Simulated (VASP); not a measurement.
# BIr (P-6m2) in VASP: a series of runs

Runs on BIr. Level: PBEsol. Tasks: single point.

All numbers are computed with VASP 6.6.1; they aren't measurements. Logs are shortened: lines on timing, memory, paths and dates and some standing lists are left out, and cuts for length are marked.

**1. The cell of the first run**

The structure is hexagonal, space group P-6m2 (No. 187). Conventional cell: a = 3.042 Å, b = 3.042 Å, c = 2.703 Å, α = 90.00°, β = 90.00°, γ = 120.00°. B (site symmetry -6m2) has 6 Ir at 2.22 Å and 2 B at 2.70 Å within 2.9 Å. Within 2.9 Å of Ir (site symmetry -6m2) lie 6 B at 2.22 Å and 2 Ir at 2.70 Å.

**2. Single point, PBEsol**

INCAR

```
PREC = Accurate ; ENCUT = 500
EDIFF = 1E-6 ; ISMEAR = 0
SIGMA = 0.1 ; LREAL = F
LASPH = T ; NELM = 120
ALGO = Normal ; ISIF = 2
LWAVE = F ; LCHARG = T
GGA = PS ; LELF = T
LVHAR = T ; NBANDS = 13
GGA_COMPAT = F
```

KPOINTS

```
Automatic mesh
0
Gamma
  3 3 3
```

POSCAR

```
BIr
1.0
    3.0421100000      0.0000000000      0.0000000000
   -1.5210550000      2.6345445411      0.0000000000
    0.0000000000      0.0000000000      2.7029700000
B Ir
1 1
Direct
    0.0000000000      0.0000000000      0.5000000000
    0.6666666667      0.3333333333      0.0000000000
```

Potentials or basis: VASP PAW PBE potentials, release 64 (B, Ir).

On the command line:

```console
cat potpaw_PBE.64/B/POTCAR potpaw_PBE.64/Ir/POTCAR > POTCAR
mpirun -np 1 vasp_std > vasp.out
```

OUTCAR:

```text
PREC = Accurate
   ENCUT = 500
   EDIFF = 1E-6
   ISMEAR = 0
   LREAL = F
   LASPH = T
   NELM = 120
   ISIF = 2
   GGA = PS

 ion  position               nearest neighbor table
   1  0.000  0.000  0.500-   2 2.22   2 2.22   2 2.22   2 2.22   2 2.22   2 2.22
   2  0.667  0.333  0.000-   1 2.22   1 2.22   1 2.22   1 2.22   1 2.22   1 2.22

  LATTYP: Found a hexagonal cell.
 ALAT       =     3.0421100000
 C/A-ratio  =     0.8885181667

  Lattice vectors:

 A1 = (   3.0421100000,   0.0000000000,   0.0000000000)
 A2 = (  -1.5210550000,   2.6345445411,   0.0000000000)
 A3 = (   0.0000000000,   0.0000000000,   2.7029700000)

Analysis of symmetry for initial positions (statically):
=====================================================================
 Subroutine PRICEL returns:
 Original cell was already a primitive cell.

 Routine SETGRP: Setting up the symmetry group for a
 hexagonal supercell.

 Subroutine GETGRP returns: Found 12 space group operations
 (whereof 12 operations were pure point group operations)
 out of a pool of 24 trial point group operations.

The static configuration has the point symmetry D_3h.

Analysis of symmetry for dynamics (positions and initial velocities):
=====================================================================
 Subroutine PRICEL returns:
 Original cell was already a primitive cell.

 Routine SETGRP: Setting up the symmetry group for a
 hexagonal supercell.

 Subroutine GETGRP returns: Found 12 space group operations
 (whereof 12 operations were pure point group operations)
 out of a pool of 24 trial point group operations.

The dynamic configuration has the point symmetry D_3h.

 Subroutine INISYM returns: Found 12 space group operations
 (whereof 12 operations are pure point group operations),
 and found     1 'primitive' translations

----------------------------------------------------------------------------------------

                                     Primitive cell

  volume of cell :      21.6632

  direct lattice vectors                    reciprocal lattice vectors
     3.042110000  0.000000000  0.000000000     0.328719211  0.189786125  0.000000000
    -1.521055000  2.634544541  0.000000000     0.000000000  0.379572250  0.000000000
     0.000000000  0.000000000  2.702970000     0.000000000  0.000000000  0.369963411

  length of vectors
     3.042110000  3.042110000  2.702970000     0.379572250  0.379572250  0.369963411
[... 70 lines left out ...]
   POTIM  = 0.5000    time-step for ionic-motion
   TEBEG  =    0.0;   TEEND  =   0.0 temperature during run
   PSTRESS=    0.0 pullay stress
   NELECT =      12.0000    total number of electrons
   NUPDOWN=      -1.0000    fix difference up-down
   EMIN   =  10.00;   EMAX   =-10.00  energy-range for DOS
   EFERMI =   0.00;   METHOD = LEGACY
   ISMEAR =     0;   SIGMA  =   0.10  broadening in eV -4-tet -1-fermi 0-gaus
   EFERMI_NEDOS =   21; number of points for ismear=-14 and -15
   IALGO  =     38    algorithm
   IMIX   =      4    mixing-type and parameters
     AMIX     =   0.40;   BMIX     =  1.00
     AMIX_MAG =   1.60;   BMIX_MAG =  1.00
  volume/ion in A,a.u.               =      10.83        73.10
  Fermi-wavevector in a.u.,A,eV,Ry     =   1.344502  2.540740 24.595045  1.807685
  Thomas-Fermi vector in A             =   2.472490
   LORBIT       =      0    0 simple, 1 ext, 2 COOP (PROOUT), +10 PAW based schemes
   GGA     = PS    functional components
   LHFCALC =     F    Hartree Fock is set to
   AEXX    =    0.0000 exact exchange contribution
   IVDW    =     0    specifies the selected vdW correction
   LEPSILON=     F    determine dielectric tensor
   LRPA    =     F    only Hartree local field effects (RPA)
 non-spin polarized calculation
 Gauss-broadening in eV      SIGMA  =   0.10
  energy-cutoff  :      500.00
  volume of cell :       21.66
 maximum number of plane-waves:       573
 NGX is ok and might be reduce to    24
   NGX = 11   NGY = 11   NGZ =  9

 number of electron      12.0000001 magnetization

 Free energy of the ion-electron system (eV)
  ---------------------------------------------------
  ext. energy  EPLUGINS =         0.00000000
  ---------------------------------------------------
  free energy    TOTEN  =       -17.56047521 eV

  energy without entropy =      -17.55211685  energy(sigma->0) =      -17.55629603

 E-fermi :   8.6758     XC(G=0): -13.2485

 val. band max:        8.6757564468   @ k =   0.3333   0.3333   0.3333
 cond. band min:      10.0008047879   @ k =   0.3333   0.3333   0.0000
 fundamental gap:      1.3250483411
 Fermi energy:         8.6757564468

 k-point     1 :       0.0000    0.0000    0.0000
  band No.  band energies     occupation
      1      -4.1844      2.00000
      2       2.7433      2.00000
      3       4.0433      2.00000
      4       4.0433      2.00000
      5       8.1091      2.00000
      6       8.1091      2.00000
      7      11.7807      0.00000
      8      14.7800      0.00000
      9      14.7800      0.00000
     10      17.2985      0.00000
     11      23.0282      0.00000
     12      23.0282      0.00000
     13      23.5145      0.00000
[... 66 lines left out ...]
  band No.  band energies     occupation
      1       0.4047      2.00000
      2       1.7566      2.00000
      3       3.3128      2.00000
      4       5.1787      2.00000
      5       5.9951      2.00000
      6       8.6758      1.00000
      7      12.1452      0.00000
      8      13.0828      0.00000
      9      14.8346      0.00000
     10      17.6254      0.00000
     11      19.4385      0.00000
     12      23.6072      0.00000
     13      25.1579      0.00000

------------------------ aborting loop because EDIFF is reached ----------------------------------------

  FORCE on cell =-STRESS in cart. coord.  units (eV):
  Direction    XX          YY          ZZ          XY          YZ          ZX
  --------------------------------------------------------------------------------------
  -------------------------------------------------------------------------------------
  Total       -1.6536246     -1.6536246      0.8168692      0.0000000      0.0000000      0.0000000
  in kB     -122.2998215   -122.2998215     60.4145310      0.0000000      0.0000000      0.0000000
  external PRESSURE =     -61.3950373 kB  Pullay stress =       0.0000000 kB

 VOLUME and BASIS-vectors are now :
 -----------------------------------------------------------------------------
  energy-cutoff  :      500.00
  volume of cell :       21.66
      direct lattice vectors                 reciprocal lattice vectors
     3.042110000  0.000000000  0.000000000     0.328719211  0.189786125  0.000000000
    -1.521055000  2.634544541  0.000000000     0.000000000  0.379572250  0.000000000
     0.000000000  0.000000000  2.702970000     0.000000000  0.000000000  0.369963411

 POSITION                                       TOTAL-FORCE (eV/Angst)
 -----------------------------------------------------------------------------------
      0.00000      0.00000      1.35149         0.000000     -0.000000      0.000000
      1.52106      0.87818      0.00000        -0.000000      0.000000      0.000000
 -----------------------------------------------------------------------------------
    total drift:                               -0.000000      0.000000      0.000000

  FREE ENERGIE OF THE ION-ELECTRON SYSTEM (eV)
  ---------------------------------------------------
  free  energy   TOTEN  =       -17.5604752101 eV

  energy  without entropy=      -17.5521168459  energy(sigma->0) =      -17.55629603
```

OSZICAR:

```text
N       E                     dE             d eps       ncg     rms          rms(c)
DAV:   1     0.504059383058E+02    0.50406E+02   -0.55597E+03   164   0.855E+02
DAV:   2    -0.170384458400E+02   -0.67444E+02   -0.59881E+02   166   0.201E+02
DAV:   3    -0.190008971833E+02   -0.19625E+01   -0.19490E+01   171   0.379E+01
DAV:   4    -0.190153951628E+02   -0.14498E-01   -0.14494E-01   196   0.318E+00
DAV:   5    -0.190156797660E+02   -0.28460E-03   -0.28460E-03   176   0.447E-01    0.220E+01
DAV:   6    -0.176675007989E+02    0.13482E+01   -0.80408E+00   191   0.252E+01    0.433E+00
DAV:   7    -0.175863629214E+02    0.81138E-01   -0.45197E-01   186   0.678E+00    0.374E+00
DAV:   8    -0.175609273626E+02    0.25436E-01   -0.14769E-02   191   0.902E-01    0.400E-01
DAV:   9    -0.175604692470E+02    0.45812E-03   -0.15090E-03   220   0.309E-01    0.448E-02
DAV:  10    -0.175604755484E+02   -0.63014E-05   -0.43137E-05   196   0.590E-02    0.139E-02
DAV:  11    -0.175604752101E+02    0.33826E-06   -0.15820E-06   123   0.117E-02
   1 F= -.17560475E+02 E0= -.17556296E+02  d E =-.835836E-02
```

Wall time 2.7 s (1 thread of Intel Xeon Platinum 8488C (Sapphire Rapids), shared host); peak memory 0.13 GiB.

What came out:

```yaml
Free_energy: -17.5605 eV
Pressure: -6.1 GPa
Band_gap_on_the_k_mesh: zero (band 6 reaches 8.68 eV, above the bottom of band 7 at 8.05 eV)
```

Levels at points of the mesh, in eV from the Fermi level:
```tsv
k point	band 4	band 5	band 6	band 7	band 8	band 9
(0.00, 0.00, 0.00)	-4.63	-0.57	-0.57	3.10	6.10	6.10
```

Caveat: the k points lie up to 0.79 Å⁻¹ apart; the PAW data sets were made with another functional, which shifts forces and pressure a little; spin-orbit coupling is left out, which moves the levels of the heavy elements.

**3. Single point, PBEsol**

INCAR

```
ALGO = Normal ; EDIFF = 1E-6
ENCUT = 500 ; GGA = PS
GGA_COMPAT = False ; ISIF = 2
ISMEAR = 0 ; LASPH = True
LCHARG = False ; LREAL = False
LWAVE = False ; NBANDS = 13
NELM = 120 ; PREC = Accurate
SIGMA = 0.1
```

KPOINTS

```
k-points
0
Gamma
  4 4 4
```

POSCAR is that of step 2.

Potentials or basis: VASP PAW PBE potentials, release 64 (B, Ir).

On the command line:

```console
cat potpaw_PBE.64/B/POTCAR potpaw_PBE.64/Ir/POTCAR > POTCAR
mpirun -np 1 vasp_std > vasp.out
```

OUTCAR:

```text
EDIFF = 1E-6
   ENCUT = 500
   GGA = PS
   ISIF = 2
   ISMEAR = 0
   LASPH = True
   LREAL = False
   NELM = 120
   PREC = Accurate

 ion  position               nearest neighbor table
   1  0.000  0.000  0.500-   2 2.22   2 2.22   2 2.22   2 2.22   2 2.22   2 2.22
   2  0.667  0.333  0.000-   1 2.22   1 2.22   1 2.22   1 2.22   1 2.22   1 2.22

  LATTYP: Found a hexagonal cell.
 ALAT       =     3.0421100000
 C/A-ratio  =     0.8885181667

  Lattice vectors:

 A1 = (   3.0421100000,   0.0000000000,   0.0000000000)
 A2 = (  -1.5210550000,   2.6345445411,   0.0000000000)
 A3 = (   0.0000000000,   0.0000000000,   2.7029700000)

Analysis of symmetry for initial positions (statically):
=====================================================================
 Subroutine PRICEL returns:
 Original cell was already a primitive cell.

 Routine SETGRP: Setting up the symmetry group for a
 hexagonal supercell.

 Subroutine GETGRP returns: Found 12 space group operations
 (whereof 12 operations were pure point group operations)
 out of a pool of 24 trial point group operations.

The static configuration has the point symmetry D_3h.

Analysis of symmetry for dynamics (positions and initial velocities):
=====================================================================
 Subroutine PRICEL returns:
 Original cell was already a primitive cell.

 Routine SETGRP: Setting up the symmetry group for a
 hexagonal supercell.

 Subroutine GETGRP returns: Found 12 space group operations
 (whereof 12 operations were pure point group operations)
 out of a pool of 24 trial point group operations.

The dynamic configuration has the point symmetry D_3h.

 Subroutine INISYM returns: Found 12 space group operations
 (whereof 12 operations are pure point group operations),
 and found     1 'primitive' translations

----------------------------------------------------------------------------------------

                                     Primitive cell
[... 107 lines left out ...]
   LEPSILON=     F    determine dielectric tensor
   LRPA    =     F    only Hartree local field effects (RPA)
 non-spin polarized calculation
 Gauss-broadening in eV      SIGMA  =   0.10
  energy-cutoff  :      500.00
  volume of cell :       21.66
 maximum number of plane-waves:       573
 NGX is ok and might be reduce to    24
   NGX = 11   NGY = 11   NGZ =  9

 number of electron      12.0000001 magnetization

 Free energy of the ion-electron system (eV)
  ---------------------------------------------------
  ext. energy  EPLUGINS =         0.00000000
  ---------------------------------------------------
  free energy    TOTEN  =       -17.10467941 eV

  energy without entropy =      -17.10097966  energy(sigma->0) =      -17.10282954

 E-fermi :   9.0309     XC(G=0): -13.2540

 val. band max:        8.8996909526   @ k =   0.2500   0.2500   0.2500
 cond. band min:       9.1373440072   @ k =   0.2500   0.2500   0.5000
 fundamental gap:      0.2376530547
 Fermi energy:         9.0308867738

 k-point     1 :       0.0000    0.0000    0.0000
  band No.  band energies     occupation
      1      -4.1684      2.00000
      2       2.6276      2.00000
      3       4.0352      2.00000
      4       4.0352      2.00000
      5       8.0023      2.00000
      6       8.0023      2.00000
      7      11.8392      0.00000
      8      14.8191      0.00000
      9      14.8191      0.00000
     10      17.3302      0.00000
     11      23.0329      0.00000
     12      23.0329      0.00000
     13      23.5249      0.00000
[... 162 lines left out ...]
  band No.  band energies     occupation
      1       0.0851      2.00000
      2       2.0162      2.00000
      3       2.6083      2.00000
      4       5.6728      2.00000
      5       6.9736      2.00000
      6       9.1373      0.13219
      7      11.0055      0.00000
      8      13.9707      0.00000
      9      16.2379      0.00000
     10      16.8590      0.00000
     11      17.9655      0.00000
     12      21.5901      0.00000
     13      25.3019      0.00000

------------------------ aborting loop because EDIFF is reached ----------------------------------------

  FORCE on cell =-STRESS in cart. coord.  units (eV):
  Direction    XX          YY          ZZ          XY          YZ          ZX
  --------------------------------------------------------------------------------------
  -------------------------------------------------------------------------------------
  Total       -0.1383295     -0.1383295     -0.6967298      0.0000000      0.0000000      0.0000000
  in kB      -10.2306583    -10.2306583    -51.5291834      0.0000000      0.0000000      0.0000000
  external PRESSURE =     -23.9968334 kB  Pullay stress =       0.0000000 kB

 VOLUME and BASIS-vectors are now :
 -----------------------------------------------------------------------------
  energy-cutoff  :      500.00
  volume of cell :       21.66
      direct lattice vectors                 reciprocal lattice vectors
     3.042110000  0.000000000  0.000000000     0.328719211  0.189786125  0.000000000
    -1.521055000  2.634544541  0.000000000     0.000000000  0.379572250  0.000000000
     0.000000000  0.000000000  2.702970000     0.000000000  0.000000000  0.369963411

 POSITION                                       TOTAL-FORCE (eV/Angst)
 -----------------------------------------------------------------------------------
      0.00000      0.00000      1.35149         0.000000     -0.000000      0.000000
      1.52106      0.87818      0.00000        -0.000000      0.000000      0.000000
 -----------------------------------------------------------------------------------
    total drift:                                0.000000     -0.000000      0.000000

  FREE ENERGIE OF THE ION-ELECTRON SYSTEM (eV)
  ---------------------------------------------------
  free  energy   TOTEN  =       -17.1046794097 eV

  energy  without entropy=      -17.1009796620  energy(sigma->0) =      -17.10282954
```

OSZICAR:

```text
N       E                     dE             d eps       ncg     rms          rms(c)
DAV:   1     0.575185020894E+02    0.57519E+02   -0.54139E+03   312   0.845E+02
DAV:   2    -0.164379814347E+02   -0.73956E+02   -0.65961E+02   332   0.205E+02
DAV:   3    -0.186845067417E+02   -0.22465E+01   -0.22194E+01   377   0.405E+01
DAV:   4    -0.187066979214E+02   -0.22191E-01   -0.22187E-01   347   0.360E+00
DAV:   5    -0.187070856032E+02   -0.38768E-03   -0.38766E-03   392   0.519E-01    0.229E+01
DAV:   6    -0.172191542843E+02    0.14879E+01   -0.85066E+00   372   0.266E+01    0.495E+00
DAV:   7    -0.171320208996E+02    0.87133E-01   -0.43537E-01   382   0.693E+00    0.400E+00
DAV:   8    -0.171053387888E+02    0.26682E-01   -0.15796E-02   342   0.999E-01    0.419E-01
DAV:   9    -0.171046822225E+02    0.65657E-03   -0.24469E-03   443   0.423E-01    0.513E-02
DAV:  10    -0.171046794014E+02    0.28211E-05   -0.91364E-05   372   0.741E-02    0.232E-02
DAV:  11    -0.171046794097E+02   -0.83958E-08   -0.22446E-06   367   0.110E-02
   1 F= -.17104679E+02 E0= -.17102830E+02  d E =-.369975E-02
```

Wall time 3.1 s (1 thread of Intel Xeon Platinum 8488C (Sapphire Rapids), shared host); peak memory 0.13 GiB.

Results:

* Free energy: -17.1047 eV
* Pressure: -2.4 GPa
* Band gap on the k mesh: zero (band 6 reaches 9.14 eV, above the bottom of band 7 at 8.83 eV)

Caveat: the k points lie up to 0.60 Å⁻¹ apart; the PAW data sets were made with another functional, which shifts forces and pressure a little; spin-orbit coupling is left out, which moves the levels of the heavy elements.

(Continued in part 2 of 2.)
